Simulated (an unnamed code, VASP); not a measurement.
**RbCl in two plane-wave programs**

Wanted: the spread between two codes on one cell, functional and k mesh. The cell is taken from a series of VASP runs on this material, whose earlier steps may have relaxed, scaled or displaced it; both programs get it as it stands.

Calculated with the unnamed code; plane waves, with VASP 6.6.1 beside it; band structure at PBE0 and band structure at HSE06, spin-orbit coupling.

### Step 1. The structure

It takes space group Fm-3m (No. 225, cubic). The conventional cell has a = 6.579 Å, b = 6.579 Å, c = 6.579 Å, α = 90.00°, β = 90.00°, γ = 90.00°. Nearest to Rb lie 6 Cl at 3.29 Å. Nearest to Cl lie 6 Rb at 3.29 Å. Farther neighbours and most contacts between anions are not listed.

### Step 2. The unnamed code: band structure, PBE0

The unnamed code runs on its default PAW (the set named soft_2) files.

Levels along a path test the potential and the projectors away from the mesh points.

input.yaml

```yaml
crystal:
  lattice:
    - [0.0, 3.2895, 3.2895]
    - [3.2895, 0.0, 3.2895]
    - [3.2895, 3.2895, 0.0]
  atoms:
    - { symbol: Rb, position: [0.0, 0.0, 0.0] }
    - { symbol: Cl, position: [0.5, 0.5, 0.5] }
hamiltonian:
  xc: pbe0
  pseudopotentials: { kind: paw }
kpoints:
  mp_grid: { grid: [4, 4, 4] }
  band_path:
    path:
      - [0.0, 0.0, 0.0]
      - [0.5, 0.0, 0.5]
      - [0.5, 0.22222, 0.72222]
      - [0.40278, 0.34722, 0.75]
      - [0.125, 0.125, 0.25]
      - [0.27778, 0.27778, 0.27778]
      - [0.55556, 0.38889, 0.55556]
      - [0.58333, 0.25, 0.66667]
      - [0.5, 0.30556, 0.69444]
      - [0.48611, 0.48611, 0.52778]
      - [0.625, 0.25, 0.625]
      - [0.5, 0.0, 0.5]
    npoints: 1
scf:
  occupations: { method: gaussian, width: 0.03 }
  n_extra_bands: 7
output:
  forces: true
  stress: true
  eigenvalues: true
  write_density: true
  write_potential: true
  elf: true
  volumetric_format: npy
```

On the command line:

```bash
> dft run input.yaml --threads 4 --pin off --max-ram 9216MiB --backend cpu --events-out ev --progress --plain --runs-dir out
```

Numbers of over 12 decimals in the logs are rounded to 6 here.

What it wrote:

```text
Warning: output.stress: scf.convergence.dr2_threshold = 1e-7 eV (the SCF's general default) is looser than the 2e-10 eV advised for a printed stress (1e-10 eV for each atom of the cell: 2). What an SCF threshold leaves in a stress goes as its square root, and in the free energy as the threshold itself, and one threshold admits the most on a small cell: [figures from the program's tests cut] Set scf.convergence.dr2_threshold to 2e-10 eV or tighter. The threshold is an SCF's pass mark: one that does not reach it within its budget of iterations ends unconverged, or closes short of it on a stop that the run arms, and scf.convergence.dr2_threshold's page says what that costs each kind of run
Warning: output.stress: scf.exx.energy_threshold = 1e-6 eV is looser than the 2e-8 eV advised for a stress under a hybrid functional (1e-8 eV for each atom of the cell: 2). Every SCF of the exchange loop can meet its threshold on dr2 while the loop round them stops early: no threshold on dr2 bounds what that leaves in the stress. Set scf.exx.energy_threshold to 2e-8 eV or tighter. The threshold is the loop's pass mark: a loop that does not reach it within its budget of cycles ends unconverged, and scf.exx.energy_threshold's page has the law
scf.n_extra_bands = 7 over 8 filled bands (N_el = 16.0): the run solves 15 bands
Engine: dft, aarch64-unknown-linux-gnu
Pseudopotentials: kind: paw
Pseudopotential: Rb, paw, valence charge 9, recommended cutoff 420 eV (normal), Rb.paw
Pseudopotential: Cl, paw, valence charge 7, recommended cutoff 420 eV (normal), Cl.paw
Functional definition: PBE0
  parameter a = 0.25
  parameter kappa = 0.804
  parameter beta = 0.066725
  exchange = (1 - a)*pbe_x(kappa = kappa, mu = beta*pi^2/3) + a*exact_x
  correlation = pbe_c(beta = beta)
Crystal: 2 atoms, lattice volume = 71.190 Å³
Basis set: ecut = 420 eV, 1411 PW (Γ), exchange–correlation on 64×64×64 points (8 copies of the dense FFT grid, shifted against one another)
Bands: 15, of which v1, the nominal top of the filled ones, is band 8 counted from 1 (7 counted from 0)
Symmetry: 48 space group operations
Space group: Fm-3m (ITA 225), of the structure as read, at distance tolerance 4.1e-5 Å
k-points: 8 of 64
Non-local potential: Rb, projectors of the file, l = 0: 3, l = 1: 2, l = 2: 2
Non-local potential: Cl, projectors of the file, l = 0: 2, l = 1: 2, l = 2: 2
PAW form: soft (Blöchl's): semilocal exchange-correlation on the pseudo side does not see the compensation charge
PAW frozen core: Rb, regenerated for the run's functional, and the local potential with it (the file was generated under x = pbe(κ = 0.804, μ = 0.219515), c = pbe(β = 0.066725))
PAW frozen core: Cl, regenerated for the run's functional, and the local potential with it (the file was generated under x = pbe(κ = 0.804, μ = 0.219515), c = pbe(β = 0.066725))
PAW one-centre angular grid: Rb, 110 points (default); XC on 64 Gauss nodes
PAW one-centre angular grid: Cl, 110 points (default); XC on 64 Gauss nodes
Initial density: superposition of atomic densities (neutral atoms: chi_scale 0, normalization atom), corrected by the library's trained network
Initial wavefunctions: pseudopotential atomic-orbital guess
Functional: x = pbe(κ = 0.804, μ = 0.219515), c = pbe(β = 0.066725), warm-up for x = 0.75 pbe(κ = 0.804, μ = 0.219515) + 0.25 exact, c = pbe(β = 0.066725)
SCF iter   1: F=—  HF=-4350.753876 eV  |F-HF|=—  |Δ(HF+E_count)|=         —  Δρ=9.73e-4  dr2=7.46e-4  ethr=1.77e-3  ⟨swp⟩=2.0  Hψ=907  notcnv=0
preconditioner: auto → none  [insulator: Δε(μ)=4.994 eV  Ē_g=14.927 eV  σ=0.030 eV  W_gap=1.00  n_scr=14 (ndim 8)  ℏωp=16.5 eV  f_vac=0.104  D(μ)=0.00/eV (n_scr^D=0)]
iter 2 solved again at ethr=1.94e-7 eV; its pass at ethr=4.67e-6 eV (dr2=3.10e-5 eV) is discarded
SCF iter   2: F=-4350.753632 eV  HF=-4350.753639 eV  |F-HF|=7.26e-6  |Δ(HF+E_count)|=   2.37e-4  Δρ=2.26e-4  dr2=2.90e-5  ethr=1.94e-7  ⟨swp⟩=2.5  Hψ=457  notcnv=0  defer=1
SCF 1 stopped early in 2 iterations: F = -4350.753632 eV  dr2 = 2.90e-5
  greatest PAW one-centre occupation: 0.973 electrons in one spin orbital (limit 2), on the Rb atom at site 0 (counted from 0), in its partial waves of l = 0
Initial density: handed on by an earlier stage of this run
Initial wavefunctions: those handed on with the density
Functional: x = 0.75 pbe(κ = 0.804, μ = 0.219515) + 0.25 exact, c = pbe(β = 0.066725)
Frozen-core exchange: fock
SCF iter   1: F=—  HF=-4354.073763 eV  |F-HF|=—  |Δ(HF+E_count)|=         —  Δρ=2.25e-3  dr2=3.01e-3  ethr=1.81e-6  ⟨swp⟩=8.6  Hψ=622  notcnv=0
preconditioner: auto → none  [insulator: Δε(μ)=7.044 eV  Ē_g=17.577 eV  σ=0.030 eV  W_gap=1.00  n_scr=14 (ndim 8)  ℏωp=16.5 eV  f_vac=0.104  D(μ)=0.00/eV (n_scr^D=0)]
SCF iter   2: F=—  HF=-4354.072886 eV  |F-HF|=—  |Δ(HF+E_count)|=   8.77e-4  Δρ=1.05e-3  dr2=7.08e-4  ethr=1.81e-6  ⟨swp⟩=3.0  Hψ=242  notcnv=0
SCF iter   3: F=—  HF=-4354.074930 eV  |F-HF|=—  |Δ(HF+E_count)|=   2.04e-3  Δρ=3.65e-4  dr2=1.51e-4  ethr=1.81e-6  ⟨swp⟩=3.2  Hψ=277  notcnv=0  defer=1
SCF iter   4: F=—  HF=-4354.074892 eV  |F-HF|=—  |Δ(HF+E_count)|=   3.78e-5  Δρ=4.47e-5  dr2=4.70e-6  ethr=8.49e-7  ⟨swp⟩=3.0  Hψ=210  notcnv=0
SCF iter   5: F=-4354.074919 eV  HF=-4354.074920 eV  |F-HF|=7.51e-7  |Δ(HF+E_count)|=   2.75e-5  Δρ=3.16e-5  dr2=1.60e-6  ethr=4.28e-9  ⟨swp⟩=4.0  Hψ=358  notcnv=0
SCF 2 stopped early in 5 iterations: F = -4354.074919 eV  dr2 = 1.60e-6
hybrid outer 1: dexx = +2.370e-3 eV, tail = 5.88e-6 eV
Frozen-core exchange: fock
SCF iter   1: F=—  HF=-4354.074926 eV  |F-HF|=—  |Δ(HF+E_count)|=         —  Δρ=1.69e-5  dr2=1.63e-7  ethr=1.84e-7  ⟨swp⟩=4.5  Hψ=300  notcnv=0
preconditioner: auto → none  [insulator: Δε(μ)=7.042 eV  Ē_g=17.578 eV  σ=0.030 eV  W_gap=1.00  n_scr=14 (ndim 8)  ℏωp=16.5 eV  f_vac=0.106  D(μ)=0.00/eV (n_scr^D=0)]
SCF iter   2: F=—  HF=-4354.074926 eV  |F-HF|=—  |Δ(HF+E_count)|=   4.16e-9  Δρ=6.76e-6  dr2=1.66e-8  ethr=9.92e-10  ⟨swp⟩=3.0  Hψ=246  notcnv=0
SCF iter   3: F=-4354.074926 eV  HF=-4354.074926 eV  |F-HF|=3.39e-10  |Δ(HF+E_count)|=   2.76e-9  Δρ=1.57e-6  dr2=7.80e-9  ethr=7.51e-11  ⟨swp⟩=2.1  Hψ=200  notcnv=0
SCF 3 converged in 3 iterations: F = -4354.074926 eV  dr2 = 7.80e-9
  Residual-converged pass: ⟨swp⟩=3.0  Hψ=235  notcnv=0  max |occ|·‖R‖ = 2.2e-6 eV (tolerance 2.4e-6 eV)  dr2=7.85e-9  dr2_onsite=2.92e-11  max |Δocc| = 0.0e0
hybrid outer 2: dexx = +5.268e-8 eV, tail = 1.68e-8 eV, Δε = 2.26e-3 eV (about 1.67e-4 eV left of the loop's levels)
NSCF: frozen V_eff on 12 k-points
hybrid SCF converged: 2 outer / 8 inner (+2 warm-up), last move |dexx| = 5.27e-8 eV, tail = 1.68e-8 eV
Stability not checked: this state was not tested for a lower state beside it, because the functional holds exact exchange (a hybrid, or Hartree-Fock), whose exchange loop this test does not read (fock_operator; see scf.lower_state_search)
Free energy (F): -4354.074926 eV
Frozen-core exchange: fock
Harris-Foulkes:  -4354.074926 eV  (|F-HF|=3.39e-10)
Internal energy: -4354.074926 eV  (E = F + TS)
E sigma→0 (E₀):  -4354.074926 eV
Fermi energy:    3.146720 eV
--- Per-component energies (eV) ---
  E_band       = -136.072452
  E_kinetic    = 355.096825
  E_local      = -808.129403  (includes V_loc(G=0)·N_el)
  E_nonlocal   = 200.787592
  E_hartree    = 220.668635
  E_xc         = -184.218945
  E_vxc        = -201.078066  (∫ρ·V_xc dr)
  E_exx        = -42.020281  (= α·E_x^exact, valence–valence)
  E_paw        = -3293.262321  (= ΣΔE_a)
  E_vpaw       = -40.045563  (= ΣTr[D̂ρ^β])
  E_aug_tail   = 0.000089  (compensation charges beyond the density's cutoff)
  E_ewald      = -802.539380
  E_core_change = -0.457741  (= ΣΔE_core)
  E_smearing   = -0.000000  (= −TS)
  E_closure    = 0.000003  (closes the sum)
  Σ components = -4354.074926   (vs F -4354.074926, Δ=0.00e0)
--- Forces (eV/Å), atoms counted from 1 ---
  atom   1  Rb    -0.00000000     0.00000000     0.00000000
  atom   2  Cl     0.00000000    -0.00000000     0.00000000
  max |Σ_I F_I| component: 8.79e-30 eV/Å
--- Stress (GPa, compression-positive) ---
        0.570120      -0.000000       0.000000
        0.000000       0.570120       0.000000
       -0.000000       0.000000       0.570120
  P = ⅓ Tr σ = 0.5701 GPa (5.701 kbar)
--- Band table (eV; the first three rows and the last of 8) ---
  k-point 0: bands = [... 4 lower, -8.7579, -0.3740, -0.3740, -0.3740, 6.6674, 9.8016, 9.8016, 9.8016, ... 3 higher]
  k-point 1: bands = [... 4 lower, -8.7412, -0.8682, -0.5597, -0.5597, 7.9630, 9.5194, 10.5978, 10.5978, ... 3 higher]
  k-point 2: bands = [... 4 lower, -8.7252, -1.2789, -0.7343, -0.7343, 9.4249, 9.7700, 12.1333, 12.1333, ... 3 higher]
  k-point 7: bands = [... 4 lower, -8.7413, -0.8433, -0.6270, -0.6270, 9.4044, 9.4044, 11.2314, 11.3060, ... 3 higher]
```

Run time: 17 s. Hardware: 4 threads of Arm Neoverse V1, shared host; peak memory 0.69 GiB; 61 s of CPU time.

### Step 3. VASP: band structure, PBE0

The same cell, functional, mesh and smearing now go to VASP, with its own data sets and cutoff.

Lines of VASP's logs that name or quote its potential files are left out.

The run reads the wave functions of an earlier VASP run, which isn't shown here.

INCAR

```
SYSTEM = RbCl
PREC = Accurate
ENCUT = 350
EDIFF = 1E-06
NELM = 100
ISMEAR = 0
SIGMA = 0.03
LREAL = .FALSE.
ALGO = Normal
LHFCALC = .TRUE.
AEXX = 0.25
GGA = PE
LASPH = .TRUE.
NBANDS = 14
PRECFOCK = Fast
HFRCUT = -1
LORBIT = 11
LWAVE = .FALSE.
LCHARG = .FALSE.
KPAR = 4
```

POSCAR

```
RbCl
1.0
    0.0000000000      3.2895000000      3.2895000000
    3.2895000000      0.0000000000      3.2895000000
    3.2895000000      3.2895000000      0.0000000000
Rb Cl
1 1
Direct
    0.0000000000      0.0000000000      0.0000000000
    0.5000000000      0.5000000000      0.5000000000
```

KPOINTS

```
Automatic mesh
0
Gamma
4 4 4
0 0 0
```

KPOINTS_OPT

```
Line mode
10
Line-mode
Reciprocal
  0.00000000   0.00000000   0.00000000 GAMMA
  0.50000000   0.00000000   0.50000000 X

  0.50000000   0.00000000   0.50000000 X
  0.50000000   0.25000000   0.75000000 W

  0.50000000   0.25000000   0.75000000 W
  0.37500000   0.37500000   0.75000000 K

  0.37500000   0.37500000   0.75000000 K
  0.00000000   0.00000000   0.00000000 GAMMA

  0.00000000   0.00000000   0.00000000 GAMMA
  0.50000000   0.50000000   0.50000000 L

  0.50000000   0.50000000   0.50000000 L
  0.62500000   0.25000000   0.62500000 U

  0.62500000   0.25000000   0.62500000 U
  0.50000000   0.25000000   0.75000000 W

  0.50000000   0.25000000   0.75000000 W
  0.50000000   0.50000000   0.50000000 L

  0.50000000   0.50000000   0.50000000 L
  0.37500000   0.37500000   0.75000000 K

  0.62500000   0.25000000   0.62500000 U
  0.50000000   0.00000000   0.50000000 X
```

PAW data sets: Rb_sv and Cl (PBE family, release 64).

On the command line:

```bash
> mpirun -np 4 vasp_std
```

What it wrote:

```text
[banner, memory and clock lines left out]
running    4 mpi-ranks, on    1 nodes
 distrk:  each k-point on    1 cores,    4 groups
 distr:  one band on    1 cores,    1 groups

 POSCAR found type information on POSCAR RbCl
 POSCAR found :  2 types and       2 ions
 LDA part: xc-table for (Slater+PW92), standard interpolation
 found WAVECAR, reading the header
 POSCAR, INCAR and KPOINTS ok, starting setup
 FFT: planning ... GRIDC
 FFT: planning ... GRID_SOFT
 FFT: planning ... GRID
 HFRCUT set to (new)   10.284196
 reading WAVECAR
 the WAVECAR file was read successfully
 initial charge from wavefunction
 entering main loop
       N       E                     dE             d eps       ncg     rms          rms(c)
DAV:   1    -0.824855798613E+01   -0.82486E+01   -0.43396E-01   236   0.542E+00    0.143E+00
DAV:   2    -0.825255144651E+01   -0.39935E-02   -0.13620E-02   272   0.826E-01    0.103E+00
DAV:   3    -0.824846436768E+01    0.40871E-02   -0.44906E-03   254   0.385E-01    0.664E-01
DAV:   4    -0.824795447879E+01    0.50989E-03   -0.16217E-03   254   0.228E-01    0.433E-01
DAV:   5    -0.824790427587E+01    0.50203E-04   -0.22088E-04   284   0.952E-02    0.262E-01
DAV:   6    -0.824788611549E+01    0.18160E-04   -0.40113E-05   274   0.506E-02    0.150E-01
DAV:   7    -0.824788703219E+01   -0.91670E-06   -0.15993E-05   252   0.340E-02    0.834E-02
DAV:   8    -0.824789207996E+01   -0.50478E-05   -0.62711E-06   236   0.216E-02    0.465E-02
DAV:   9    -0.824789610101E+01   -0.40210E-05   -0.27065E-06   230   0.139E-02    0.263E-02
DAV:  10    -0.824789867611E+01   -0.25751E-05   -0.13592E-06   240   0.929E-03    0.152E-02
DAV:  11    -0.824790017482E+01   -0.14987E-05   -0.64010E-07   166   0.629E-03    0.899E-03
DAV:  12    -0.824790099051E+01   -0.81569E-06   -0.38090E-07   172   0.505E-03
   1 F= -.82479010E+01 E0= -.82479010E+01  d E =-.214083E-27
 Start KPOINTS_OPT (optional k-point list driver)
k-point batch [1-8\100]
       N       E                     dE             ncg
DAV:   1    -0.731335825086E+03   -0.18050E+04      224
DAV:   2    -0.138401972765E+04   -0.65268E+03      312
DAV:   3    -0.144496843630E+04   -0.60949E+02      278
DAV:   4    -0.144687984279E+04   -0.19114E+01      324
DAV:   5    -0.144690691552E+04   -0.27073E-01      266
DAV:   6    -0.144690735285E+04   -0.43733E-03      342
DAV:   7    -0.144690735987E+04   -0.70201E-05      244
DAV:   8    -0.144690735993E+04   -0.57459E-07      160
[...]
k-point batch [97-100\100]
       N       E                     dE             ncg
DAV:   1     0.134154934709E+04   -0.20785E+04      112
DAV:   2     0.104707737784E+04   -0.29447E+03      158
DAV:   3     0.102006056935E+04   -0.27017E+02      148
DAV:   4     0.101941637324E+04   -0.64420E+00      180
DAV:   5     0.101940906361E+04   -0.73096E-02      154
DAV:   6     0.101940899675E+04   -0.66858E-04      168
DAV:   7     0.101940899596E+04   -0.79639E-06      104
```

OUTCAR, selected parts (step 3):

```text
ion  position               nearest neighbor table
   1  0.000  0.000  0.000-   2 3.29   2 3.29   2 3.29   2 3.29   2 3.29   2 3.29
   2  0.500  0.500  0.500-   1 3.29   1 3.29   1 3.29   1 3.29   1 3.29   1 3.29

  LATTYP: Found a face centered cubic cell.
 ALAT       =     6.5790000000

 Subroutine GETGRP returns: Found 48 space group operations
 (whereof 48 operations were pure point group operations)

The static configuration has the point symmetry O_h .

 Found      8 irreducible k-points:

   k-points           NKPTS =      8   k-points in BZ     NKDIM =     64   number of bands    NBANDS=     14

   dimension x,y,z NGX =    28 NGY =   28 NGZ =   28
   dimension x,y,z NGXF=    56 NGYF=   56 NGZF=   56

   ENCUT  =  350.0 eV  25.72 Ry    5.07 a.u.   7.10  7.10  7.10*2*pi/ulx,y,z

   NELECT =      16.0000    total number of electrons

 k-points in reciprocal lattice and weights: Automatic mesh
   0.00000000  0.00000000  0.00000000       0.016
   0.25000000  0.00000000  0.00000000       0.125
   0.50000000  0.00000000  0.00000000       0.062
   0.25000000  0.25000000  0.00000000       0.094
   0.50000000  0.25000000  0.00000000       0.375
  -0.25000000  0.25000000  0.00000000       0.188
   0.50000000  0.50000000  0.00000000       0.047
  -0.25000000  0.50000000  0.25000000       0.094

  exchange ACFDT corr.  =         0.00000000  see jH, gK, PRB 81, 115126

 average (electrostatic) potential at core
       1 -33.4272       2 -90.0296

 E-fermi :  -3.0337

 k-point     1 :       0.0000    0.0000    0.0000
  band No.  band energies     occupation
    ...
      4     -11.6362      2.00000
      5     -11.6361      2.00000
      6      -3.2594      2.00000
      7      -3.2594      2.00000
      8      -3.2593      2.00000
      9       3.7787      0.00000
     10       6.9195      0.00000
     11       6.9195      0.00000
     12       6.9195      0.00000
     13       7.9933      0.00000
    ...

 k-point     2 :       0.2500    0.0000    0.0000
  band No.  band energies     occupation
    ...
      4     -11.6406      2.00000
      5     -11.6199      2.00000
      6      -3.7550      2.00000
      7      -3.4464      2.00000
      8      -3.4463      2.00000
      9       5.0740      0.00000
     10       6.6362      0.00000
     11       7.7191      0.00000
     12       7.7191      0.00000
     13       8.9128      0.00000
    ...

 k-point     3 :       0.5000    0.0000    0.0000
  band No.  band energies     occupation
    ...
      4     -11.6446      2.00000
      5     -11.6042      2.00000
      6      -4.1671      2.00000
      7      -3.6220      2.00000
      8      -3.6220      2.00000
      9       6.5363      0.00000
     10       6.8814      0.00000
     11       9.2451      0.00000
     12       9.2451      0.00000
     13      10.3398      0.00000
    ...

  energy-cutoff  :      350.00
  volume of cell :       71.19
      direct lattice vectors                 reciprocal lattice vectors
     0.000000000  3.289500000  3.289500000    -0.151998784  0.151998784  0.151998784
     3.289500000  0.000000000  3.289500000     0.151998784 -0.151998784  0.151998784
     3.289500000  3.289500000  0.000000000     0.151998784  0.151998784 -0.151998784

 POSITION                                       TOTAL-FORCE (eV/Angst)
 -----------------------------------------------------------------------------------
      0.00000      0.00000      0.00000         0.000000     -0.000000     -0.000000
      3.28950      3.28950      3.28950        -0.000000      0.000000      0.000000
 -----------------------------------------------------------------------------------
    total drift:                                0.000000      0.000000      0.000000

  FREE ENERGIE OF THE ION-ELECTRON SYSTEM (eV)
  ---------------------------------------------------
  free  energy   TOTEN  =        -8.2479009905 eV

  energy  without entropy=       -8.2479009905  energy(sigma->0) =       -8.24790099

 total charge
# of ion       s       p       d       tot
------------------------------------------
    1        1.941   5.418   0.018   7.378
    2        1.581   3.582   0.000   5.164
--------------------------------------------------
tot          3.522   9.001   0.018  12.541

[... 3 further parts left out ...]
```

The k-mesh is coarse for unscreened exact exchange, which converges slowly with it.

### Step 4. Comparison

Known differences besides the potentials themselves: exact exchange at q = 0 is treated differently, which shows on coarse meshes; VASP keeps PBE cores, the unnamed code makes them for the functional; the cutoff is 420 eV in the unnamed code and 350 eV in VASP; VASP takes a coarser grid for exact exchange (PRECFOCK = Fast). Total energies have different zeros and are not compared.

The two programs side by side:

```
                     quantity  unnamed  VASP  difference
gap over the path points (eV)   7.041  7.038      +0.003
```

Levels at points of the path, from each program's valence-band top (eV; 4 filled, then empty):

```
k (reciprocal lattice)                                   unnamed                                      VASP
     0.000 0.000 0.000     -8.38 0.00 0.00 0.00 7.04 10.18 10.18     -8.38 0.00 0.00 0.00 7.04 10.18 10.18
     0.500 0.000 0.500  -8.49 -0.34 -0.11 -0.11 8.26 10.28 11.85  -8.49 -0.34 -0.11 -0.11 8.25 10.29 11.85
     0.500 0.222 0.722  -8.37 -0.46 -0.27 -0.23 9.49 10.08 11.45  -8.37 -0.46 -0.27 -0.23 9.49 10.08 11.46
     0.403 0.347 0.750  -8.42 -0.43 -0.30 -0.23 9.07 10.76 11.32  -8.41 -0.43 -0.30 -0.24 9.06 10.76 11.33
     0.125 0.125 0.250   -8.36 -0.38 -0.17 -0.05 7.93 9.80 10.57   -8.36 -0.38 -0.17 -0.05 7.93 9.81 10.57
     0.278 0.278 0.278   -8.36 -0.57 -0.22 -0.22 8.58 9.90 11.15   -8.36 -0.57 -0.22 -0.22 8.57 9.90 11.16
     0.556 0.389 0.556  -8.38 -0.76 -0.33 -0.33 9.76 10.12 12.16  -8.38 -0.76 -0.33 -0.33 9.75 10.12 12.16
     0.583 0.250 0.667  -8.40 -0.44 -0.30 -0.23 9.12 10.66 11.33  -8.40 -0.44 -0.30 -0.23 9.12 10.66 11.34
     0.500 0.306 0.694   -8.37 -0.52 -0.27 -0.27 9.79 9.83 11.73   -8.36 -0.52 -0.27 -0.27 9.79 9.83 11.75
     0.486 0.486 0.528  -8.35 -0.90 -0.36 -0.36 9.80 10.14 12.48  -8.35 -0.90 -0.36 -0.36 9.80 10.14 12.47
```

Among the levels compared at these points, filled levels agree within 7 meV and empty ones within 20 meV.

(Continued in part 2 of 2.)

[Lines on the potential files, build, host, timing and source positions are cut from VASP's logs without a mark.]

[Logs are printed without paths, hosts, clocks, repeated set-up lines and the standing remarks that a program may print on its own settings, such as how far it seeks lower states.]

[Hosts, paths, dates, database ids (printed as entryN), source tags and the programs' standing remarks are cut or masked in the printed files.]
